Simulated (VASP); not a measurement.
# SnAs (Fm-3m) in VASP: vibrations by perturbation theory with PBEsol

Aim: the vibrations by perturbation theory of SnAs with PBEsol.

Program: VASP 6.6.1. These are calculated values, not measurements. Logs are shortened: lines on timing, memory, paths and dates and some standing lists are left out, and cuts for length are marked.

## Step 1: The cell of the first run

Symmetry: Fm-3m, No. 225, cubic system. Conventional cell: a = 5.681 Å, b = 5.681 Å, c = 5.681 Å, α = 90.00°, β = 90.00°, γ = 90.00°. Sn (site symmetry m-3m) has 6 As at 2.84 Å within 3.7 Å. As (site symmetry m-3m) has 6 Sn at 2.84 Å within 3.7 Å.

## Step 2: Vibrations by perturbation theory, PBEsol

Contents of INCAR:

```
SYSTEM = SnAs
  PREC = Accurate
  ENCUT = 520
  EDIFF = 1E-8
  ISMEAR = -1
  SIGMA = 0.1
  LREAL = .False.
  LASPH = .True.
  NELM = 100
  ALGO = Normal
  ISIF = 2
  LWAVE = .False.
  LCHARG = .False.
  GGA = PS
  IBRION = 8
  NSW = 1
```

Contents of KPOINTS:

```
regular mesh
0
Gamma
  12 12 12
  0 0 0
```

Contents of POSCAR:

```
SnAs
1.0
    0.0000000000      2.8405000000      2.8405000000
    2.8405000000      0.0000000000      2.8405000000
    2.8405000000      2.8405000000      0.0000000000
Sn As
1 1
Direct
    0.0000000000      0.0000000000      0.0000000000
    0.5000000000      0.5000000000      0.5000000000
```

Potentials or basis: VASP PAW PBE potentials, release 64 (Sn_d, As).

Started as:

```bash
$ cat potpaw_PBE.64/Sn_d/POTCAR potpaw_PBE.64/As/POTCAR > POTCAR
$ mpirun -np 1 vasp_std > vasp.out
```

OUTCAR:

```text
SYSTEM = SnAs
   PREC = Accurate
   ENCUT = 520
   EDIFF = 1E-8
   ISMEAR = -1
   LREAL = .False.
   LASPH = .True.
   NELM = 100
   ISIF = 2
   GGA = PS
   IBRION = 8
   NSW = 1

 ion  position               nearest neighbor table
   1  0.000  0.000  0.000-   2 2.84   2 2.84   2 2.84   2 2.84   2 2.84   2 2.84
   2  0.500  0.500  0.500-   1 2.84   1 2.84   1 2.84   1 2.84   1 2.84   1 2.84

  LATTYP: Found a face centered cubic cell.
 ALAT       =     5.6810000000

  Lattice vectors:

 A1 = (   0.0000000000,   2.8405000000,   2.8405000000)
 A2 = (   2.8405000000,   0.0000000000,   2.8405000000)
 A3 = (   2.8405000000,   2.8405000000,   0.0000000000)

Analysis of symmetry for initial positions (statically):
=====================================================================
 Subroutine PRICEL returns:
 Original cell was already a primitive cell.

 Routine SETGRP: Setting up the symmetry group for a
 face centered cubic supercell.

 Subroutine GETGRP returns: Found 48 space group operations
 (whereof 48 operations were pure point group operations)
 out of a pool of 48 trial point group operations.

The static configuration has the point symmetry O_h .

Analysis of symmetry for dynamics (positions and initial velocities):
=====================================================================
 Subroutine PRICEL returns:
 Original cell was already a primitive cell.

 Routine SETGRP: Setting up the symmetry group for a
 face centered cubic supercell.

 Subroutine GETGRP returns: Found 48 space group operations
 (whereof 48 operations were pure point group operations)
 out of a pool of 48 trial point group operations.

The dynamic configuration has the point symmetry O_h .

 Subroutine INISYM returns: Found 48 space group operations
 (whereof 48 operations are pure point group operations),
 and found     1 'primitive' translations

----------------------------------------------------------------------------------------

                                     Primitive cell

  volume of cell :      45.8368

  direct lattice vectors                    reciprocal lattice vectors
     0.000000000  2.840500000  2.840500000    -0.176025348  0.176025348  0.176025348
     2.840500000  0.000000000  2.840500000     0.176025348 -0.176025348  0.176025348
     2.840500000  2.840500000  0.000000000     0.176025348  0.176025348 -0.176025348

  length of vectors
     4.017073624  4.017073624  4.017073624     0.304884846  0.304884846  0.304884846

  position of ions in fractional coordinates (direct lattice)
     0.000000000  0.000000000  0.000000000
     0.500000000  0.500000000  0.500000000

  ion indices of the primitive-cell ions
   primitive index   ion index
                 1           1
                 2           2

----------------------------------------------------------------------------------------

 KPOINTS: regular mesh

Automatic generation of k-mesh.
 Grid dimensions read from file:
 generate k-points for:   12   12   12

 Generating k-lattice:

  Cartesian coordinates                     Fractional coordinates (reciprocal lattice)
    -0.014668779  0.014668779  0.014668779     0.083333333  0.000000000  0.000000000
     0.014668779 -0.014668779  0.014668779     0.000000000  0.083333333  0.000000000
     0.014668779  0.014668779 -0.014668779     0.000000000  0.000000000  0.083333333

  Length of vectors
     0.025407070  0.025407070  0.025407070

  Shift w.r.t. Gamma in fractional coordinates (k-lattice)
     0.000000000  0.000000000  0.000000000

 Subroutine IBZKPT returns following result:
 ===========================================

 Found     72 irreducible k-points:

 Following reciprocal coordinates:
            Coordinates               Weight
[... 75 lines left out ...]
  energy-cutoff  :      520.00
  volume of cell :       45.84
 maximum number of plane-waves:      1258
 NGX is ok and might be reduce to    30
   NGX = 15   NGY = 15   NGZ = 15

--------------------------------------- Ionic step        1  -------------------------------------------

 number of electron      18.9999997 magnetization

 Free energy of the ion-electron system (eV)
  ---------------------------------------------------
  ext. energy  EPLUGINS =         0.00000000
  ---------------------------------------------------
  free energy    TOTEN  =        -9.55422428 eV

  energy without entropy =       -9.53755884  energy(sigma->0) =       -9.54589156

 E-fermi :   7.2165     XC(G=0): -10.5659

 val. band max:        7.1926809956   @ k =  -0.4167   0.2500   0.0833
 cond. band min:       7.3227894532   @ k =   0.2500   0.1667   0.0000
 fundamental gap:      0.1301084577
 Fermi energy:         7.2164790377

 k-point     1 :       0.0000    0.0000    0.0000
  band No.  band energies     occupation
      1     -14.2872      2.00000
      2     -14.2872      2.00000
      3     -14.2749      2.00000
      4     -14.2749      2.00000
      5     -14.2749      2.00000
      6      -6.1825      2.00000
      7       4.6655      2.00000
      8       6.0681      1.99998
      9       6.0681      1.99998
     10       6.0681      1.99998
     11      12.7502      0.00000
     12      12.7502      0.00000
     13      12.7502      0.00000
[... 354 lines left out ...]
  band No.  band energies     occupation
      1     -14.3095      2.00000
      2     -14.2978      2.00000
      3     -14.2678      2.00000
      4     -14.2545      2.00000
      5     -14.2498      2.00000
      6      -3.8307      2.00000
      7      -1.0919      2.00000
      8       4.0722      2.00000
      9       5.7451      2.00000
     10       6.9953      1.80261
     11       9.7327      0.00000
     12      10.0877      0.00000
     13      12.5744      0.00000

 [... further k-points ...]
[... 5 lines left out ...]
  --------------------------------------------------------------------------------------
  -------------------------------------------------------------------------------------
  Total        0.3973318      0.3973318      0.3973318     -0.0000000      0.0000000     -0.0000000
  in kB       13.8883154     13.8883154     13.8883154     -0.0000000      0.0000000     -0.0000000
  external PRESSURE =      13.8883154 kB  Pullay stress =       0.0000000 kB

 VOLUME and BASIS-vectors are now :
 -----------------------------------------------------------------------------
  energy-cutoff  :      520.00
  volume of cell :       45.84
      direct lattice vectors                 reciprocal lattice vectors
     0.000000000  2.840500000  2.840500000    -0.176025348  0.176025348  0.176025348
     2.840500000  0.000000000  2.840500000     0.176025348 -0.176025348  0.176025348
     2.840500000  2.840500000  0.000000000     0.176025348  0.176025348 -0.176025348

 POSITION                                       TOTAL-FORCE (eV/Angst)
 -----------------------------------------------------------------------------------
      0.00000      0.00000      0.00000        -0.000000      0.000000     -0.000000
      2.84050      2.84050      2.84050         0.000000     -0.000000      0.000000
 -----------------------------------------------------------------------------------
    total drift:                               -0.000000      0.000000      0.000000

  FREE ENERGIE OF THE ION-ELECTRON SYSTEM (eV)
  ---------------------------------------------------
  free  energy   TOTEN  =        -9.5542242813 eV

  energy  without entropy=       -9.5375588363  energy(sigma->0) =       -9.54589156

[... ionic steps 2 to 3 ...]

--------------------------------------- Ionic step        4  -------------------------------------------

------------------------ aborting loop because EDIFF is reached ----------------------------------------

[... ionic steps 5 to 6 ...]

--------------------------------------- Ionic step        7  -------------------------------------------

 Free energy of the ion-electron system (eV)
  ---------------------------------------------------
  ---------------------------------------------------
  free energy    TOTEN  =        -0.04345582 eV

  energy without entropy =       -0.04345582

------------------------ aborting loop because EDIFF is reached ----------------------------------------

 INTERNAL STRAIN TENSOR  FOR ION    2  DIRECTION 1   (eV/Angst):
 -----------------------------------------------------------------------------
    -0.04641  0.00000  0.00000
     0.00000  0.02922  0.00000
     0.00000  0.00000  0.02922

 INTERNAL STRAIN TENSOR FOR ION    2 for displacements in x,y,z  (eV/Angst):
          X           Y           Z          XY          YZ          ZX
  --------------------------------------------------------------------------------
  x     0.00000     0.00000     0.00000     0.00000     0.00000     0.00000
  y     0.00000     0.00000     0.00000     0.00000     0.00000     0.00000
  z     0.00000     0.00000     0.00000     0.00000     0.00000     0.00000

 SECOND DERIVATIVES (NOT SYMMETRIZED)
 ------------------------------------
               1X          1Y          1Z          2X          2Y          2Z
  1X    -1.774413    0.000000    0.000000    1.774413    0.000000    0.000000
  1Y     0.000000   -1.774413    0.000000    0.000000    1.774413    0.000000
  1Z     0.000000    0.000000   -1.774413    0.000000    0.000000    1.774413
  2X     1.782812    0.000000    0.000000   -1.782812    0.000000    0.000000
  2Y     0.000000    1.782812    0.000000    0.000000   -1.782812    0.000000
  2Z     0.000000    0.000000    1.782812    0.000000    0.000000   -1.782812

 Eigenvectors and eigenvalues of the dynamical matrix
 ----------------------------------------------------

   1 f  =    3.077144 THz    19.334265 2PiTHz  102.642469 cm-1    12.726039 meV
             X         Y         Z           dx          dy          dz
      0.000000  0.000000  0.000000     0.000000    0.621136    0.000000
      2.840500  2.840500  2.840500     0.000000   -0.783702    0.000000
[... 21 lines left out ...]
   6 f/i=    0.003537 THz     0.022222 2PiTHz    0.117975 cm-1     0.014627 meV
             X         Y         Z           dx          dy          dz
      0.000000  0.000000  0.000000     0.000000    0.000000    0.783702
      2.840500  2.840500  2.840500     0.000000    0.000000    0.621136

--------------------------------------------------------------------------------------------------------

 ELASTIC MODULI CONTR FROM IONIC RELAXATION (kBar)
 Direction    XX          YY          ZZ          XY          YZ          ZX
 --------------------------------------------------------------------------------
 XX           0.0000      0.0000      0.0000      0.0000      0.0000      0.0000
 YY           0.0000      0.0000      0.0000      0.0000      0.0000      0.0000
 ZZ           0.0000      0.0000      0.0000      0.0000      0.0000      0.0000
 XY           0.0000      0.0000      0.0000      0.0000      0.0000      0.0000
 YZ           0.0000      0.0000      0.0000      0.0000      0.0000      0.0000
 ZX           0.0000      0.0000      0.0000      0.0000      0.0000      0.0000
 --------------------------------------------------------------------------------
```

It took 7.1 min on 1 thread of Intel Xeon Platinum 8259CL at 2.50GHz (Skylake/Cascade Lake), shared host; peak memory 0.38 GiB.

Results:

- Highest phonon frequency at Γ: 103 cm⁻¹

Phonon frequencies in cm⁻¹ (negative: imaginary):
```csv
q point,frequencies
"(0.000, 0.000, 0.000)",0 0 0 103 103 103
```

Caveat: the cell stands under pressure or tension, which shifts response properties; the PAW data sets were made with another functional, which shifts forces and pressure a little; spin-orbit coupling is left out, which moves the levels of the heavy elements.
